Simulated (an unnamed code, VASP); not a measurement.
# Cross-check of Ta2O5 between VASP and the unnamed code, part 2 of 2

Wanted: the spread between two codes on one cell, functional and k mesh. The cell is taken from a series of runs on this material, whose earlier steps may have relaxed, scaled, displaced or heated it; both programs get it as it stands.

VASP 6.6.1 and the unnamed code.

So far. Step 2 (VASP: single point, HSE06): The k-mesh is coarse for exact exchange; levels may shift by about 0.1 eV on a finer one.

**3. The unnamed code: single point, HSE06**

Level of this step: the unnamed code beside VASP: Kohn-Sham DFT, plane waves, HSE06 (unnamed code).

The unnamed code runs on its default PAW (the set named soft_2) files.

The same cell, functional and mesh now go to the unnamed code, which takes its cutoff from its data sets.

The input, input.yaml:

```yaml
crystal:
  lattice:
    - [3.677, 0.0, 0.0]
    - [0.0, 3.897, 0.0]
    - [0.0, 0.0, 6.217]
  atoms:
    - { symbol: Ta, position: [0.5, 0.0, 0.5] }
    - { symbol: Ta, position: [0.0, 0.0, 0.0] }
    - { symbol: O, position: [0.0, 0.0, 0.319] }
    - { symbol: O, position: [0.0, 0.0, 0.681] }
    - { symbol: O, position: [0.5, 0.5, 0.5] }
    - { symbol: O, position: [0.5, 0.0, 0.0] }
    - { symbol: O, position: [0.0, 0.5, 0.0] }
kpoints:
  mp_grid: { grid: [4, 4, 2] }
  band_path:
    path:
      - [0.0, 0.0, 0.0]
      - [0.5, 0.0, 0.0]
      - [0.5, 0.5, 0.0]
      - [0.0, 0.5, 0.0]
      - [0.0, 0.0, 0.5]
      - [0.5, 0.0, 0.5]
      - [0.5, 0.5, 0.5]
      - [0.0, 0.5, 0.5]
    npoints: 1
hamiltonian:
  xc: hse06
scf:
  occupations: { method: fixed }
  n_extra_bands: 6
output:
  eigenvalues: true
```

The run is started by

```sh
$ dft run input.yaml --threads 3 --pin off --max-ram 64512MiB --backend cuda --devices 1 --max-vram 24GiB --events-out ev --progress --plain --runs-dir out
```

Numbers of over 12 decimals in the logs are rounded to 6 here.

Log:

```text
scf.n_extra_bands = 6 over 28 filled bands (N_el = 56.0): the run solves 34 bands
GPUs: using 1 of 1 available (devices: 1).
Engine: dft, x86_64-unknown-linux-gnu
Pseudopotentials: kind: paw
Pseudopotential: Ta, paw, valence charge 13, recommended cutoff 420 eV (normal), Ta.paw
Pseudopotential: O, paw, valence charge 6, recommended cutoff 420 eV (normal), O.paw
Functional definition: HSE06
  parameter a = 0.25
  parameter omega = 0.11/bohr
  exchange = pbe_x - a*pbe_x_sr(omega) + a*exact_x_sr(omega)
  correlation = pbe_c
davidson cushion auto → on  (no smearing: the cushion is to keep the highest requested band from converging to the state above it; pin scf.eigensolver.cushion to override)
device memory: the entry about to start is reckoned to put 1.3 GiB on a device that reports 67.6 GiB free (of which the cap on the GPU budget leaves the run 24.0 GiB)
GPU FFT provider: cuFFT
GPU libraries: cuBLAS 13.8.2, cuFFT 12.4.0, cuSOLVER 12.3.4
Crystal: 7 atoms, lattice volume = 89.085 Å³
Basis set: ecut = 420 eV, 1749 PW (Γ)
Bands: 34, of which v1, the nominal top of the filled ones, is band 28 counted from 1 (27 counted from 0)
Symmetry: 8 space group operations
Space group: Pmmm (ITA 47), of the structure as read, at distance tolerance 4.5e-5 Å
k-points: 18 of 32
Non-local potential: Ta, projectors of the file, l = 0: 3, l = 1: 2, l = 2: 2, l = 3: 1
Non-local potential: O, projectors of the file, l = 0: 2, l = 1: 2, l = 2: 1
PAW form: soft (Blöchl's): semilocal exchange-correlation on the pseudo side does not see the compensation charge
PAW frozen core: Ta, regenerated for the run's functional, and the local potential with it (the file was generated under x = pbe(κ = 0.804, μ = 0.219515), c = pbe(β = 0.066725))
PAW frozen core: O, regenerated for the run's functional, and the local potential with it (the file was generated under x = pbe(κ = 0.804, μ = 0.219515), c = pbe(β = 0.066725))
PAW one-centre angular grid: Ta, 590 points (default); XC on 64 Gauss nodes
PAW one-centre angular grid: O, 110 points (default); XC on 96 Gauss nodes
Initial density: superposition of atomic densities (neutral atoms: chi_scale 0, normalization atom), corrected by the library's trained network
Initial wavefunctions: pseudopotential atomic-orbital guess
GPU buffer pool allocated for 30375 grid points (all kernels)
GPU transforms: local potential and band sums: pruned to the plane-wave sphere, on 25×27×45
Functional: x = pbe(κ = 0.804, μ = 0.219515), c = pbe(β = 0.066725), warm-up for x = pbe(κ = 0.804, μ = 0.219515) + 0.25 (exact − pbe) at short range (hse, ω = 0.207870 Å⁻¹), c = pbe(β = 0.066725); HSE06 as pw.x's `hse` composes it (authors' and Libxc's form: `xc: wpbeh`)
SCF iter   1: F=—  HF=-22706.695302 eV  |F-HF|=—  |Δ(HF+E_count)|=         —  Δρ=1.20e-2  dr2=1.73e-1  ethr=1.77e-3  ⟨swp⟩=5.9  Hψ=2744  notcnv=0
preconditioner: auto → none  [insulator: Δε(μ)=0.669 eV  Ē_g=10.620 eV  n_scr=20 (ndim 8)  ℏωp=24.9 eV  f_vac=0.093]
SCF iter   2: F=—  HF=-22706.689399 eV  |F-HF|=—  |Δ(HF+E_count)|=   5.90e-3  Δρ=1.31e-2  dr2=1.50e-1  ethr=3.10e-4  ⟨swp⟩=4.1  Hψ=1793  notcnv=0  defer=2
iter 3 solved again at ethr=6.54e-6 eV; its pass at ethr=2.67e-4 eV (dr2=3.67e-3 eV) is discarded
SCF iter   3: F=—  HF=-22706.657525 eV  |F-HF|=—  |Δ(HF+E_count)|=   3.19e-2  Δρ=2.54e-3  dr2=3.74e-3  ethr=6.54e-6  ⟨swp⟩=3.6  Hψ=3026  notcnv=0
SCF iter   4: F=—  HF=-22706.658000 eV  |F-HF|=—  |Δ(HF+E_count)|=   4.75e-4  Δρ=1.29e-3  dr2=1.25e-3  ethr=6.54e-6  ⟨swp⟩=3.0  Hψ=1519  notcnv=0
SCF iter   5: F=—  HF=-22706.657793 eV  |F-HF|=—  |Δ(HF+E_count)|=   2.07e-4  Δρ=3.57e-4  dr2=5.73e-5  ethr=2.23e-6  ⟨swp⟩=3.3  Hψ=1483  notcnv=0
SCF iter   6: F=—  HF=-22706.657819 eV  |F-HF|=—  |Δ(HF+E_count)|=   2.57e-5  Δρ=1.62e-4  dr2=2.78e-5  ethr=1.02e-7  ⟨swp⟩=3.3  Hψ=1687  notcnv=0
SCF iter   7: F=-22706.657814 eV  HF=-22706.657815 eV  |F-HF|=3.02e-7  |Δ(HF+E_count)|=   4.17e-6  Δρ=5.79e-5  dr2=2.13e-6  ethr=4.96e-8  ⟨swp⟩=3.0  Hψ=1428  notcnv=0
SCF 1 stopped early in 7 iterations: F = -22706.657814 eV  dr2 = 2.13e-6
  greatest PAW one-centre occupation: 0.998 electrons in one spin orbital (limit 2), on the Ta atom at site 1 (counted from 0), in its partial waves of l = 0
device memory: the entry about to start is reckoned to put 1.8 GiB on a device that reports 67.4 GiB free (of which the cap on the GPU budget leaves the run 24.0 GiB)
GPU FFT provider: cuFFT
GPU libraries: cuBLAS 13.8.2, cuFFT 12.4.0, cuSOLVER 12.3.4
Initial density: handed on by an earlier stage of this run
Initial wavefunctions: those handed on with the density
GPU buffer pool allocated for 30375 grid points (all kernels)
GPU transforms: local potential and band sums: pruned to the plane-wave sphere, on 25×27×45
Functional: x = pbe(κ = 0.804, μ = 0.219515) + 0.25 (exact − pbe) at short range (hse, ω = 0.207870 Å⁻¹), c = pbe(β = 0.066725); HSE06 as pw.x's `hse` composes it (authors' and Libxc's form: `xc: wpbeh`)
Exchange kernel: α = 0.2500, screened, ω = 0.2079 Å⁻¹, Wigner–Seitz truncation, v(0) = 1015.3749 eV·Å³, q-mesh 4×4×2, nearest image of the exchange supercell L = 12.43 Å, pair-density grid 18×24×30, without the augmentation charges, whose exchange is taken in its separable form by FFT convolution over the k-point mesh (sized by the pseudopotential files, 25×27×45 at the most), smooth part of the exact exchange by density-matrix convolution in up to 1.74 GiB of GPU memory as planned if the GPU has room (build and FFT work areas not counted)
Frozen-core exchange: fock
SCF iter   1: F=—  HF=-22706.890096 eV  |F-HF|=—  |Δ(HF+E_count)|=         —  Δρ=1.51e-2  dr2=3.44e-1  ethr=3.80e-8  ⟨swp⟩=8.2  Hψ=4008  notcnv=0
preconditioner: auto → none  [insulator: Δε(μ)=1.954 eV  Ē_g=12.790 eV  n_scr=20 (ndim 8)  ℏωp=24.9 eV  f_vac=0.093]
SCF iter   2: F=—  HF=-22706.809903 eV  |F-HF|=—  |Δ(HF+E_count)|=   8.02e-2  Δρ=1.29e-2  dr2=1.31e-1  ethr=3.80e-8  ⟨swp⟩=7.6  Hψ=3771  notcnv=0
SCF iter   3: F=—  HF=-22706.782563 eV  |F-HF|=—  |Δ(HF+E_count)|=   2.73e-2  Δρ=3.01e-3  dr2=9.74e-3  ethr=3.80e-8  ⟨swp⟩=6.9  Hψ=3248  notcnv=0
SCF iter   4: F=—  HF=-22706.811993 eV  |F-HF|=—  |Δ(HF+E_count)|=   2.94e-2  Δρ=2.41e-3  dr2=6.29e-3  ethr=3.80e-8  ⟨swp⟩=5.3  Hψ=2879  notcnv=0
SCF iter   5: F=—  HF=-22706.810167 eV  |F-HF|=—  |Δ(HF+E_count)|=   1.83e-3  Δρ=6.16e-4  dr2=2.32e-4  ethr=3.80e-8  ⟨swp⟩=5.7  Hψ=2769  notcnv=0
SCF iter   6: F=—  HF=-22706.810538 eV  |F-HF|=—  |Δ(HF+E_count)|=   3.71e-4  Δρ=4.56e-4  dr2=1.21e-4  ethr=3.80e-8  ⟨swp⟩=4.6  Hψ=2197  notcnv=0
SCF iter   7: F=-22706.810506 eV  HF=-22706.810508 eV  |F-HF|=1.65e-6  |Δ(HF+E_count)|=   3.06e-5  Δρ=8.93e-5  dr2=6.06e-6  ethr=3.80e-8  ⟨swp⟩=3.8  Hψ=1807  notcnv=0
SCF 2 stopped early in 7 iterations: F = -22706.810506 eV  dr2 = 6.06e-6
  greatest PAW one-centre occupation: 0.998 electrons in one spin orbital (limit 2), on the Ta atom at site 1 (counted from 0), in its partial waves of l = 1
hybrid outer 1: dexx = +3.336e-2 eV, tail = 5.65e-5 eV
GPU FFT provider: cuFFT
GPU libraries: cuBLAS 13.8.2, cuFFT 12.4.0, cuSOLVER 12.3.4
GPU buffer pool allocated for 30375 grid points (all kernels)
GPU transforms: local potential and band sums: pruned to the plane-wave sphere, on 25×27×45
Exchange kernel: α = 0.2500, screened, ω = 0.2079 Å⁻¹, Wigner–Seitz truncation, v(0) = 1015.3749 eV·Å³, q-mesh 4×4×2, nearest image of the exchange supercell L = 12.43 Å, pair-density grid 18×24×30, without the augmentation charges, whose exchange is taken in its separable form by FFT convolution over the k-point mesh (sized by the pseudopotential files, 25×27×45 at the most), smooth part of the exact exchange by density-matrix convolution in up to 1.74 GiB of GPU memory as planned if the GPU has room (build and FFT work areas not counted)
Frozen-core exchange: fock
SCF iter   1: F=—  HF=-22706.809884 eV  |F-HF|=—  |Δ(HF+E_count)|=         —  Δρ=1.02e-4  dr2=9.03e-6  ethr=5.04e-7  ⟨swp⟩=3.4  Hψ=1419  notcnv=0
preconditioner: auto → none  [insulator: Δε(μ)=1.360 eV  Ē_g=12.465 eV  n_scr=20 (ndim 8)  ℏωp=24.9 eV  f_vac=0.096]
iter 2 solved again at ethr=1.34e-9 eV; its pass at ethr=1.51e-8 eV (dr2=7.50e-7 eV) is discarded
SCF iter   2: F=—  HF=-22706.809883 eV  |F-HF|=—  |Δ(HF+E_count)|=   1.57e-6  Δρ=4.30e-5  dr2=9.09e-7  ethr=1.34e-9  ⟨swp⟩=2.3  Hψ=3039  notcnv=0
SCF iter   3: F=—  HF=-22706.809884 eV  |F-HF|=—  |Δ(HF+E_count)|=   9.82e-7  Δρ=2.43e-5  dr2=2.74e-7  ethr=1.34e-9  ⟨swp⟩=4.3  Hψ=1672  notcnv=0
SCF iter   4: F=-22706.809884 eV  HF=-22706.809884 eV  |F-HF|=1.59e-8  |Δ(HF+E_count)|=   7.53e-8  Δρ=6.61e-6  dr2=2.86e-8  ethr=4.55e-10  ⟨swp⟩=3.0  Hψ=1445  notcnv=0
SCF 3 converged in 4 iterations: F = -22706.809884 eV  dr2 = 2.86e-8
hybrid outer 2: dexx = +1.306e-6 eV, tail = 7.66e-8 eV, Δε = 3.05e-3 eV (about 1.30e-4 eV left of the loop's levels)
the search or the solves at the SCF's close seem to have found levels that the self-consistency loop had missed (the run counts 1). By its estimate they hold under 1e-12 electrons; where the run keeps them, the occupations were computed again with them
device memory: the entry about to start is reckoned to put 0.5 GiB on a device that reports 67.3 GiB free (of which the cap on the GPU budget leaves the run 24.0 GiB)
NSCF: frozen V_eff on 8 k-points
hybrid SCF converged: 2 outer / 11 inner (+7 warm-up), last move |dexx| = 1.31e-6 eV, tail = 7.66e-8 eV
Stability not checked: this state was not tested for a lower state beside it, because the functional holds exact exchange (a hybrid, or Hartree-Fock), whose exchange loop this test does not read (fock_operator; see scf.lower_state_search)
Free energy (F): -22706.809884 eV
Frozen-core exchange: fock
Harris-Foulkes:  -22706.809884 eV  (|F-HF|=1.59e-8)
Internal energy: -22706.809884 eV  (E = F + TS)
E sigma→0 (E₀):  -22706.809884 eV
Fermi energy:    8.274297 eV
--- Per-component energies (eV) ---
  E_band       = -589.844886
  E_kinetic    = 1603.213791
  E_local      = -3723.139440  (includes V_loc(G=0)·N_el)
  E_nonlocal   = 265.986524
  E_hartree    = 1328.932532
  E_xc         = -641.503827
  E_vxc        = -694.635934  (∫ρ·V_xc dr)
  E_exx        = -169.093890  (= α·E_x^exact, valence–valence)
  E_paw        = -17575.909449  (= ΣΔE_a)
  E_vpaw       = -360.958571  (= ΣTr[D̂ρ^β])
  E_aug_tail   = 0.012536  (compensation charges beyond the density's cutoff)
  E_ewald      = -3788.469389
  E_core_change = -6.839271  (= ΣΔE_core)
  E_smearing   = -0.000000  (= −TS)
  E_closure    = 0.000000  (closes the sum)
  Σ components = -22706.809884   (vs F -22706.809884, Δ=0.00e0)
--- Band table (eV; the first three rows and the last of 18) ---
  k-point 0: bands = [... 24 lower, 6.6060, 7.3705, 7.3780, 7.5887, 9.9576, 10.2444, 10.6238, 11.9040, ... 2 higher]
  k-point 1: bands = [... 24 lower, 5.9506, 7.0246, 7.3580, 7.5840, 10.2617, 10.8801, 10.8847, 12.0545, ... 2 higher]
  k-point 2: bands = [... 24 lower, 5.9879, 6.6790, 6.7617, 7.2563, 10.1203, 11.9017, 11.9347, 12.0545, ... 2 higher]
  k-point 17: bands = [... 24 lower, 4.8807, 5.4626, 7.3072, 8.2743, 10.5987, 12.7278, 13.0795, 13.9267, ... 2 higher]
```

It took 16 s on 1 × NVIDIA H100 80GB HBM3 (shared by up to 3 runs) with 3 threads of AMD EPYC 7R13 (Zen 3), shared host.

**4. Side by side**

Known differences besides the potentials themselves: exact exchange at q = 0 is treated differently, which shows on coarse meshes; VASP keeps PBE cores, the unnamed code makes them for the functional; fixed occupations in the unnamed code, narrow Gaussian smearing in VASP; the data sets hold 56 valence electrons in the unnamed code (on its default PAW (the set named soft_2) files) and 52 in VASP; the cutoff is 420 eV in the unnamed code and 520 eV in VASP; VASP takes a coarser grid for exact exchange (PRECFOCK = Fast). Total energies have different zeros and are not compared.

Both answers:

```tsv
quantity	unnamed code	VASP	difference
gap on the k mesh (eV)	1.360	1.271	+0.089
```

A gap on the mesh is an upper bound, since the band edges may lie between its points; neither run holds spin-orbit coupling, which can move the band edges of a compound of Ta.

**5. Summary of results**

```json
{"difference in gap on the k mesh (single point, HSE06)": "0.089 eV"}
```

**Reading.** The difference in gap on the k mesh is 0.089 eV (single point, HSE06), beyond the 0.08 eV picked in this series as the mark of a large difference. The data sets hold unlike numbers of valence electrons (56 in the unnamed code and 52 in VASP), so part of the differences may come from the potentials. What causes the difference of the single point, HSE06 pair stays open here. How closely two codes agree says nothing of how well the functional describes the real material.

[Lines on the potential files, build, host, timing and source positions are cut from VASP's logs without a mark.]

[Logs are printed without paths, hosts, clocks, repeated set-up lines and the standing remarks that a program may print on its own settings, such as how far it seeks lower states.]

[Hosts, paths, dates, database ids (printed as entryN), source tags and the programs' standing remarks are cut or masked in the printed files.]

[VASP runs that did not converge can be left out without a line of their own.]
